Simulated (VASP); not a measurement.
# LiMg (Pm-3m) in VASP: a series of runs, part 2 of 2

VASP 6.6.1. Earlier steps stand in the parts before.

### 3 Single point, r2SCAN

This run uses another cell than the first one, of 18.33 Å³/atom.

Input file POSCAR:

```
LiMg
1.0
    3.3217079055      0.0000000000      0.0000000000
    0.0000000000      3.3217079055      0.0000000000
    0.0000000000      0.0000000000      3.3217079055
Li Mg
1 1
Direct
    0.0000000000      0.0000000000      0.0000000000
    0.5000000000      0.5000000000      0.5000000000
```

Input file INCAR.step1:

```
SYSTEM = LiMg
ALGO     = Normal         ! electronic algorithm
EDIFF    = 1E-4           ! SCF threshold, eV
ENCUT    = 520            ! plane-wave cutoff, eV
GGA      = PE             ! functional
ISMEAR   = -1             ! smearing method
LASPH    = .True.         ! aspherical terms in the spheres
LCHARG   = .False.        ! write CHGCAR
LREAL    = .False.        ! projectors in reciprocal space
LWAVE    = .True.         ! write WAVECAR
NBANDS   = 10             ! bands
NELM     = 80             ! most SCF steps
PREC     = Accurate       ! precision mode
SIGMA    = 0.1            ! smearing width, eV
```

Input file INCAR.step2:

```
SYSTEM = LiMg
ALGO     = Normal         ! electronic algorithm
EDIFF    = 1E-6           ! SCF threshold, eV
ENCUT    = 520            ! plane-wave cutoff, eV
ISIF     = 2              ! what is computed and relaxed
ISMEAR   = -1             ! smearing method
ISTART   = 1            
LASPH    = .True.         ! aspherical terms in the spheres
LCHARG   = .False.        ! write CHGCAR
LMIXTAU  = .True.       
LREAL    = .False.        ! projectors in reciprocal space
LWAVE    = .False.        ! write WAVECAR
METAGGA  = R2SCAN         ! meta-GGA
NBANDS   = 10             ! bands
NELM     = 80             ! most SCF steps
PREC     = Accurate       ! precision mode
SIGMA    = 0.1            ! smearing width, eV
```

Input file KPOINTS:

```
k-points
0
Gamma
  7 7 7
  0 0 0
```

Potentials or basis: VASP PAW PBE potentials, release 64 (Li_sv, Mg).

Started as:

```
> cat potpaw_PBE.64/Li_sv/POTCAR potpaw_PBE.64/Mg/POTCAR > POTCAR
> cp INCAR.step1 INCAR
> mpirun -np 1 vasp_std > vasp.out
> cp INCAR.step2 INCAR
> mpirun -np 1 vasp_std > vasp.out
```

OUTCAR:

```text
SYSTEM = LiMg
   EDIFF = 1E-6
   ENCUT = 520
   ISIF = 2
   ISMEAR = -1
   ISTART = 1
   LASPH = .True.
   LREAL = .False.
   METAGGA = R2SCAN
   NELM = 80
   PREC = Accurate

 ion  position               nearest neighbor table
   1  0.000  0.000  0.000-   2 2.88   2 2.88   2 2.88   2 2.88   2 2.88   2 2.88   2 2.88   2 2.88

   2  0.500  0.500  0.500-   1 2.88   1 2.88   1 2.88   1 2.88   1 2.88   1 2.88   1 2.88   1 2.88

  LATTYP: Found a simple cubic cell.
 ALAT       =     3.3217079055

  Lattice vectors:

 A1 = (   3.3217079055,   0.0000000000,   0.0000000000)
 A2 = (   0.0000000000,   3.3217079055,   0.0000000000)
 A3 = (   0.0000000000,   0.0000000000,   3.3217079055)

Analysis of symmetry for initial positions (statically):
=====================================================================
 Subroutine PRICEL returns:
 Original cell was already a primitive cell.

 Routine SETGRP: Setting up the symmetry group for a
 simple cubic supercell.

 Subroutine GETGRP returns: Found 48 space group operations
 (whereof 48 operations were pure point group operations)
 out of a pool of 48 trial point group operations.

[... 166 lines left out ...]
      1     -45.3091      2.00000
      2      -3.9978      2.00000
      3       8.0893      0.00000
      4       8.0893      0.00000
      5       8.0893      0.00000
      6       8.6233      0.00000
      7       8.6233      0.00000
      8      16.3944      0.00000
      9      20.6397      0.00000
     10      20.6397      0.00000
[... 235 lines left out ...]
 k-point    20 :       0.4286    0.4286    0.4286
  band No.  band energies     occupation
      1     -45.3009      2.00000
      2       2.8164      0.00663
      3       4.1299      0.00000
      4       4.1299      0.00000
      5       6.1500      0.00000
      6       6.1500      0.00000
      7       6.3221      0.00000
      8       9.4310      0.00000
      9      11.9758      0.00000
     10      26.4649      0.00000

------------------------ aborting loop because EDIFF is reached ----------------------------------------

  FORCE on cell =-STRESS in cart. coord.  units (eV):
  Direction    XX          YY          ZZ          XY          YZ          ZX
  --------------------------------------------------------------------------------------
  -------------------------------------------------------------------------------------
  Total        0.6099081      0.6099081      0.6099081      0.0000000     -0.0000000      0.0000000
  in kB       26.6618750     26.6618750     26.6618750      0.0000000     -0.0000000      0.0000000
  external PRESSURE =      26.6618750 kB  Pullay stress =       0.0000000 kB

 VOLUME and BASIS-vectors are now :
 -----------------------------------------------------------------------------
  energy-cutoff  :      520.00
  volume of cell :       36.65
      direct lattice vectors                 reciprocal lattice vectors
     3.321707905  0.000000000  0.000000000     0.301049950  0.000000000  0.000000000
     0.000000000  3.321707905  0.000000000     0.000000000  0.301049950  0.000000000
     0.000000000  0.000000000  3.321707905     0.000000000  0.000000000  0.301049950

 POSITION                                       TOTAL-FORCE (eV/Angst)
 -----------------------------------------------------------------------------------
      0.00000      0.00000      0.00000         0.000000      0.000000      0.000000
      1.66085      1.66085      1.66085         0.000000      0.000000      0.000000
 -----------------------------------------------------------------------------------
    total drift:                               -0.000000     -0.000000     -0.000000

  FREE ENERGIE OF THE ION-ELECTRON SYSTEM (eV)
  ---------------------------------------------------
  free  energy   TOTEN  =        -6.6590125251 eV

  energy  without entropy=       -6.6464207306  energy(sigma->0) =       -6.65271663
```

It took 69 s on 1 thread of Intel Xeon 8259CL, shared host; peak memory 0.16 GiB.

What came out:

```yaml
Free_energy: -6.6590 eV
Band_gap_on_the_k_mesh: zero (an odd number of electrons rules out a gap without spin polarisation)
```

Caveat: the cutoff is under 1.25 times the usual one of these potentials, so pressure, stress and relaxed cells hold a basis-set (Pulay) error; the PAW data sets were made with another functional, which shifts forces and pressure a little.

### 4 Single point, r2SCAN

This run uses another cell than the first one, of 19.12 Å³/atom.

Input file POSCAR:

```
LiMg
1.0
    3.3691672876      0.0000000000      0.0000000000
    0.0000000000      3.3691672876      0.0000000000
    0.0000000000      0.0000000000      3.3691672876
Li Mg
1 1
Direct
    0.0000000000      0.0000000000      0.0000000000
    0.5000000000      0.5000000000      0.5000000000
```

Input file INCAR.step1:

```
PREC     = Accurate       # precision mode
ENCUT    = 520            # plane-wave cutoff, eV
ISMEAR   = -1             # smearing method
SIGMA    = 0.1            # smearing width, eV
LREAL    = False          # projectors in reciprocal space
LASPH    = True           # aspherical terms in the spheres
NELM     = 100            # most SCF steps
NBANDS   = 10             # bands
GGA      = PE             # functional
ALGO     = Normal         # electronic algorithm
EDIFF    = 1E-4           # SCF threshold, eV
LWAVE    = True           # write WAVECAR
LCHARG   = False          # write CHGCAR
```

Input file INCAR.step2:

```
PREC     = Accurate       # precision mode
ENCUT    = 520            # plane-wave cutoff, eV
EDIFF    = 1E-6           # SCF threshold, eV
ISMEAR   = -1             # smearing method
SIGMA    = 0.1            # smearing width, eV
LREAL    = False          # projectors in reciprocal space
LASPH    = True           # aspherical terms in the spheres
NELM     = 100            # most SCF steps
ALGO     = Normal         # electronic algorithm
ISIF     = 2              # what is computed and relaxed
LWAVE    = False          # write WAVECAR
LCHARG   = False          # write CHGCAR
METAGGA  = R2SCAN         # meta-GGA
LMIXTAU  = True         
NBANDS   = 10             # bands
ISTART   = 1
```

Input file KPOINTS:

```
regular mesh
0
Gamma
  7 7 7
```

Started as:

```
> cat potpaw_PBE.64/Li_sv/POTCAR potpaw_PBE.64/Mg/POTCAR > POTCAR
> cp INCAR.step1 INCAR
> mpirun -np 1 vasp_std > vasp.out
> cp INCAR.step2 INCAR
> mpirun -np 1 vasp_std > vasp.out
```

Wall time 48 s (1 thread of Intel Xeon 8259CL, shared host); peak memory 0.16 GiB.

Results (log left out):

| Property | Result |
| --- | --- |
| Free energy | -6.6786 eV |
| Band gap on the k mesh | zero (an odd number of electrons rules out a gap without spin polarisation) |

Levels at points of the mesh, in eV from the Fermi level:
```tsv
k point	band 1	band 2	band 3	band 4	band 5
(0.00, 0.00, 0.00)	-47.60	-6.13	5.67	5.67	5.67
```

Caveat: the cutoff is under 1.25 times the usual one of these potentials, so pressure, stress and relaxed cells hold a basis-set (Pulay) error; the PAW data sets were made with another functional, which shifts forces and pressure a little.

### 5 The runs side by side

| cell | gap on the mesh (eV) |
| --- | --- |
| a = 3.273 Å, 2 atoms | none |
| a = 3.322 Å, 2 atoms | none |
| a = 3.369 Å, 2 atoms | none |

Alike in all rows: task single point; level r2SCAN; potentials or basis VASP PAW PBE potentials, release 64 (Li_sv, Mg); no spin polarisation; k mesh 7 × 7 × 7; cutoff (eV) 520; smearing fermi-dirac 0.1 eV.

Caveats: the cutoff is under 1.25 times the usual one of these potentials, so pressure, stress and relaxed cells hold a basis-set (Pulay) error; the PAW data sets were made with another functional, which shifts forces and pressure a little.

Total energies depend on the potentials used, so only differences within one code and one set of settings carry meaning.
